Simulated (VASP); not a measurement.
# YAu (Pm-3m) in VASP: further runs

YAu is run at these levels: r2SCAN; tasks: relaxation of the atoms.

Everything below comes from runs of VASP 6.6.1. Logs are shortened: lines on timing, memory, paths and dates and some standing lists are left out, and cuts for length are marked.

### Step 1. The cell of the first run

It takes space group Pm-3m (No. 221, cubic). Conventional cell: a = 3.538 Å, b = 3.538 Å, c = 3.538 Å, α = 90.00°, β = 90.00°, γ = 90.00°. Within 4.0 Å of Y (site symmetry m-3m) lie 8 Au at 3.06 Å and 6 Y at 3.54 Å. Within 4.0 Å of Au (site symmetry m-3m) lie 8 Y at 3.06 Å and 6 Au at 3.54 Å.

### Step 2. Relaxation of the atoms, r2SCAN

The input, POSCAR:

```
YAu
1.0
    3.5378243200      0.0000000000      0.0000000000
    0.0000000000      3.5378243200      0.0000000000
    0.0000000000      0.0000000000      3.5378243200
Y Au
1 1
Direct
    0.5000000000      0.5000000000      0.5000000000
    0.0000000000      0.0000000000      0.0000000000
```

The input, INCAR.step1:

```
ALGO = Normal
EDIFF = 1E-4
ENCUT = 520
GGA = PE
ISMEAR = -1
LASPH = True
LCHARG = False
LREAL = False
LWAVE = True
NELM = 100
PREC = Accurate
SIGMA = 0.1
```

The input, INCAR.step2:

```
ALGO = Normal
EDIFF = 1E-7
EDIFFG = -0.01
ENCUT = 520
IBRION = 2
ISIF = 2
ISMEAR = -1
ISTART = 1
LASPH = True
LCHARG = False
LMIXTAU = True
LREAL = False
LWAVE = False
METAGGA = R2SCAN
NELM = 100
NSW = 50
PREC = Accurate
SIGMA = 0.1
```

The input, KPOINTS:

```
k-points
0
Gamma
  9 9 9
```

Potentials or basis: VASP PAW PBE potentials, release 64 (Y_sv, Au).

The run is started by

```
> cat potpaw_PBE.64/Y_sv/POTCAR potpaw_PBE.64/Au/POTCAR > POTCAR
> cp INCAR.step1 INCAR
> mpirun -np 1 vasp_std > vasp.out
> cp INCAR.step2 INCAR
> mpirun -np 1 vasp_std > vasp.out
```

OUTCAR:

```text
EDIFF = 1E-7
   EDIFFG = -0.01
   ENCUT = 520
   IBRION = 2
   ISIF = 2
   ISMEAR = -1
   ISTART = 1
   LASPH = True
   LREAL = False
   METAGGA = R2SCAN
   NELM = 100
   NSW = 50
   PREC = Accurate

 ion  position               nearest neighbor table
   1  0.500  0.500  0.500-   2 3.06   2 3.06   2 3.06   2 3.06   2 3.06   2 3.06   2 3.06   2 3.06

   2  0.000  0.000  0.000-   1 3.06   1 3.06   1 3.06   1 3.06   1 3.06   1 3.06   1 3.06   1 3.06

  LATTYP: Found a simple cubic cell.
 ALAT       =     3.5378243200

  Lattice vectors:

 A1 = (   3.5378243200,   0.0000000000,   0.0000000000)
 A2 = (   0.0000000000,   3.5378243200,   0.0000000000)
 A3 = (   0.0000000000,   0.0000000000,   3.5378243200)

Analysis of symmetry for initial positions (statically):
=====================================================================
 Subroutine PRICEL returns:
 Original cell was already a primitive cell.

 Routine SETGRP: Setting up the symmetry group for a
 simple cubic supercell.

 Subroutine GETGRP returns: Found 48 space group operations
 (whereof 48 operations were pure point group operations)
 out of a pool of 48 trial point group operations.

The static configuration has the point symmetry O_h .

Analysis of symmetry for dynamics (positions and initial velocities):
=====================================================================
 Subroutine PRICEL returns:
 Original cell was already a primitive cell.

 Routine SETGRP: Setting up the symmetry group for a
 simple cubic supercell.

 Subroutine GETGRP returns: Found 48 space group operations
 (whereof 48 operations were pure point group operations)
 out of a pool of 48 trial point group operations.

The dynamic configuration has the point symmetry O_h .

 Subroutine INISYM returns: Found 48 space group operations
 (whereof 48 operations are pure point group operations),
 and found     1 'primitive' translations

----------------------------------------------------------------------------------------

                                     Primitive cell

  volume of cell :      44.2801

  direct lattice vectors                    reciprocal lattice vectors
     3.537824320  0.000000000  0.000000000     0.282659598  0.000000000  0.000000000
     0.000000000  3.537824320  0.000000000     0.000000000  0.282659598  0.000000000
     0.000000000  0.000000000  3.537824320     0.000000000  0.000000000  0.282659598

  length of vectors
     3.537824320  3.537824320  3.537824320     0.282659598  0.282659598  0.282659598

  position of ions in fractional coordinates (direct lattice)
     0.500000000  0.500000000  0.500000000
     0.000000000  0.000000000  0.000000000

  ion indices of the primitive-cell ions
   primitive index   ion index
                 1           1
                 2           2

----------------------------------------------------------------------------------------

 KPOINTS: k-points

Automatic generation of k-mesh.
 Grid dimensions read from file:
 generate k-points for:    9    9    9

 Generating k-lattice:

  Cartesian coordinates                     Fractional coordinates (reciprocal lattice)
     0.031406622  0.000000000  0.000000000     0.111111111  0.000000000  0.000000000
     0.000000000  0.031406622  0.000000000     0.000000000  0.111111111  0.000000000
     0.000000000  0.000000000  0.031406622     0.000000000  0.000000000  0.111111111

  Length of vectors
     0.031406622  0.031406622  0.031406622

  Shift w.r.t. Gamma in fractional coordinates (k-lattice)
     0.000000000  0.000000000  0.000000000

 Subroutine IBZKPT returns following result:
 ===========================================

 Found     35 irreducible k-points:

 Following reciprocal coordinates:
            Coordinates               Weight
  0.000000  0.000000  0.000000      1.000000
  0.111111  0.000000  0.000000      6.000000
  0.222222  0.000000  0.000000      6.000000
  0.333333  0.000000  0.000000      6.000000
  0.444444  0.000000  0.000000      6.000000
  0.111111  0.111111  0.000000     12.000000
[... 16 lines left out ...]
  0.333333  0.333333  0.111111     24.000000
  0.444444  0.333333  0.111111     48.000000
 [... further k-points ...]
   k-points           NKPTS =     35   k-points in BZ     NKDIM =     35   number of bands    NBANDS=     15
   number of dos      NEDOS =    301   number of ions     NIONS =      2
   total plane-waves  NPLWV =  21952
   dimension x,y,z NGX =    28 NGY =   28 NGZ =   28
   dimension x,y,z NGXF=    56 NGYF=   56 NGZF=   56
   ions per type =               1   1
   NGX,Y,Z   is equivalent  to a cutoff of  13.16, 13.16, 13.16 a.u.
   NGXF,Y,Z  is equivalent  to a cutoff of  26.31, 26.31, 26.31 a.u.
 SYSTEM =  unknown system
   PREC   = accura    normal or accurate (medium, high low for compatibility)
   ISTART =      1    job   : 0-new  1-cont  2-samecut
   ICHARG =      0    charge: 1-file 2-atom 10-const
   ISPIN  =      1    spin polarized calculation?
   LNONCOLLINEAR =      F non collinear calculations
   LSORBIT =      F    spin-orbit coupling
   LASPH  =      T    aspherical Exc in radial PAW
   ENCUT  =  520.0 eV  38.22 Ry    6.18 a.u.   6.58  6.58  6.58*2*pi/ulx,y,z
   NELM   =    100;   NELMIN=  2; NELMDL=  0     # of ELM steps
   EDIFF  = 0.1E-06   stopping-criterion for ELM
   LREAL  =      F    real-space projection
   EDIFFG = -.1E-01   stopping-criterion for IOM
   NSW    =     50    number of steps for IOM
   IBRION =      2    ionic relax: 0-MD 1-quasi-New 2-CG
   NFREE  =      1    steps in history (QN), initial steepest desc. (CG)
   ISIF   =      2    stress and relaxation
   ISYM   =      2    0-nonsym 1-usesym 2-fastsym
   POTIM  = 0.5000    time-step for ionic-motion
   TEBEG  =    0.0;   TEEND  =   0.0 temperature during run
   PSTRESS=    0.0 pullay stress
   NELECT =      22.0000    total number of electrons
   NUPDOWN=      -1.0000    fix difference up-down
   EMIN   =  10.00;   EMAX   =-10.00  energy-range for DOS
   EFERMI =   0.00;   METHOD = LEGACY
   ISMEAR =    -1;   SIGMA  =   0.10  broadening in eV -4-tet -1-fermi 0-gaus
   EFERMI_NEDOS =   21; number of points for ismear=-14 and -15
   IALGO  =     38    algorithm
   IMIX   =      4    mixing-type and parameters
     AMIX     =   0.40;   BMIX     =  1.00
     AMIX_MAG =   1.60;   BMIX_MAG =  1.00
  volume/ion in A,a.u.               =      22.14       149.41
  Fermi-wavevector in a.u.,A,eV,Ry     =   1.296620  2.450257 22.874442  1.681224
  Thomas-Fermi vector in A             =   2.428065
   LORBIT       =      0    0 simple, 1 ext, 2 COOP (PROOUT), +10 PAW based schemes
   METAGGA = R2SCAN    functional components
   LHFCALC =     F    Hartree Fock is set to
   AEXX    =    0.0000 exact exchange contribution
   IVDW    =     0    specifies the selected vdW correction
   LEPSILON=     F    determine dielectric tensor
   LRPA    =     F    only Hartree local field effects (RPA)
 conjugate gradient relaxation of ions
 non-spin polarized calculation
  energy-cutoff  :      520.00
  volume of cell :       44.28
 maximum number of plane-waves:      1213
 NGX is ok and might be reduce to    28
   NGX = 13   NGY = 13   NGZ = 13

 number of electron      22.0000005 magnetization

 Free energy of the ion-electron system (eV)
  ---------------------------------------------------
  ext. energy  EPLUGINS =         0.00000000
  ---------------------------------------------------
  free energy    TOTEN  =       -72.75817534 eV

  energy without entropy =      -72.72106884  energy(sigma->0) =      -72.73962209

 E-fermi :   6.5258     XC(G=0): -11.9645

 val. band max:        6.4993903592   @ k =   0.4444   0.4444   0.0000
 cond. band min:       6.5801326516   @ k =   0.3333   0.3333   0.2222
 fundamental gap:      0.0807422924
 Fermi energy:         6.5258141583

 k-point     1 :       0.0000    0.0000    0.0000
  band No.  band energies     occupation
      1     -38.0324      2.00000
      2     -17.2190      2.00000
      3     -17.2190      2.00000
      4     -17.2190      2.00000
      5      -1.5057      2.00000
      6       0.4279      2.00000
      7       0.4279      2.00000
      8       1.7697      2.00000
      9       1.7697      2.00000
     10       1.7697      2.00000
     11       7.7328      0.00001
     12       7.7328      0.00001
     13      11.3981      0.00000
     14      11.3981      0.00000
     15      11.3981      0.00000

 k-point     2 :       0.1111    0.0000    0.0000
  band No.  band energies     occupation
      1     -38.0291      2.00000
      2     -17.2662      2.00000
      3     -17.2161      2.00000
      4     -17.2161      2.00000
      5      -1.2924      2.00000
      6       0.4756      2.00000
      7       0.5410      2.00000
      8       1.7458      2.00000
      9       1.7458      2.00000
     10       1.7885      2.00000
     11       7.6249      0.00003
     12       7.7017      0.00002
     13      10.4351      0.00000
     14      10.4351      0.00000
     15      11.3313      0.00000

 k-point     3 :       0.2222    0.0000    0.0000
  band No.  band energies     occupation
      1     -38.0206      2.00000
      2     -17.3837      2.00000
      3     -17.2087      2.00000
      4     -17.2087      2.00000
      5      -0.6996      2.00000
      6       0.6021      2.00000
      7       0.8630      2.00000
      8       1.6874      2.00000
      9       1.6874      2.00000
     10       1.8369      2.00000
     11       7.1922      0.00255
     12       7.3472      0.00054
     13       9.3320      0.00000
     14       9.3320      0.00000
     15      11.0619      0.00000
[... 343 lines left out ...]
 k-point    23 :       0.3333    0.3333    0.1111
  band No.  band energies     occupation
      1     -37.9882      2.00000
      2     -17.4678      2.00000
      3     -17.4499      2.00000
      4     -17.2136      2.00000
      5       0.4944      2.00000
      6       0.8768      2.00000
      7       1.3056      2.00000
      8       1.4460      2.00000
      9       1.8583      2.00000
     10       2.3228      2.00000
     11       6.3082      1.79610
     12       7.0026      0.01686
     13       8.4382      0.00000
     14       9.5364      0.00000
     15      10.4005      0.00000

 k-point    24 :       0.4444    0.3333    0.1111
  band No.  band energies     occupation
      1     -37.9824      2.00000
      2     -17.5335      2.00000
      3     -17.4448      2.00000
      4     -17.2052      2.00000
      5       0.5052      2.00000
      6       0.7279      2.00000
      7       1.2621      2.00000
      8       1.3350      2.00000
      9       2.0284      2.00000
     10       3.1127      2.00000
     11       5.6498      1.99969
     12       7.0101      0.01564
     13       8.4437      0.00000
     14      10.1793      0.00000
     15      10.6331      0.00000

 [... further k-points ...]

------------------------ aborting loop because EDIFF is reached ----------------------------------------

  FORCE on cell =-STRESS in cart. coord.  units (eV):
  Direction    XX          YY          ZZ          XY          YZ          ZX
  --------------------------------------------------------------------------------------
  -------------------------------------------------------------------------------------
  Total        1.1559920      1.1559920      1.1559920     -0.0000000      0.0000000     -0.0000000
  in kB       41.8269916     41.8269916     41.8269916     -0.0000000      0.0000000     -0.0000000
  external PRESSURE =      41.8269916 kB  Pullay stress =       0.0000000 kB

 VOLUME and BASIS-vectors are now :
 -----------------------------------------------------------------------------
  energy-cutoff  :      520.00
  volume of cell :       44.28
      direct lattice vectors                 reciprocal lattice vectors
     3.537824320  0.000000000  0.000000000     0.282659598  0.000000000  0.000000000
     0.000000000  3.537824320  0.000000000     0.000000000  0.282659598  0.000000000
     0.000000000  0.000000000  3.537824320     0.000000000  0.000000000  0.282659598

 POSITION                                       TOTAL-FORCE (eV/Angst)
 -----------------------------------------------------------------------------------
      1.76891      1.76891      1.76891         0.000000      0.000000      0.000000
      0.00000      0.00000      0.00000         0.000000      0.000000      0.000000
 -----------------------------------------------------------------------------------
    total drift:                               -0.000000      0.000000      0.000000

  FREE ENERGIE OF THE ION-ELECTRON SYSTEM (eV)
  ---------------------------------------------------
  free  energy   TOTEN  =       -72.7581753382 eV

  energy  without entropy=      -72.7210688385  energy(sigma->0) =      -72.73962209

 reached required accuracy - stopping structural energy minimisation
```

It took 60 s on 1 thread of Intel Xeon Platinum 8488C (Sapphire Rapids), shared host; peak memory 0.2 GiB.

Results:

```yaml
Free_energy: -72.7582 eV
Pressure_after_relaxing: 4.2 GPa
Band_gap_on_the_k_mesh: zero (bands 11 and 12 overlap by 2.88 eV)
```

Final structure:
```yaml
crystal:
  lattice:
    - [3.53782, 0.00000, 0.00000]
    - [0.00000, 3.53782, 0.00000]
    - [0.00000, 0.00000, 3.53782]
  atoms:
    - { symbol: Y, position: [0.50000, 0.50000, 0.50000] }
    - { symbol: Au, position: [0.00000, 0.00000, 0.00000] }
```

Caveat: the relaxation stopped at its first step, so nothing moved; the PAW data sets were made with another functional, which shifts forces and pressure a little; spin-orbit coupling is left out, which moves the levels of the heavy elements.

(Part 1 of 2 ends here.)

The gap in the log of VASP goes by the Fermi energy; the results here count the filled bands.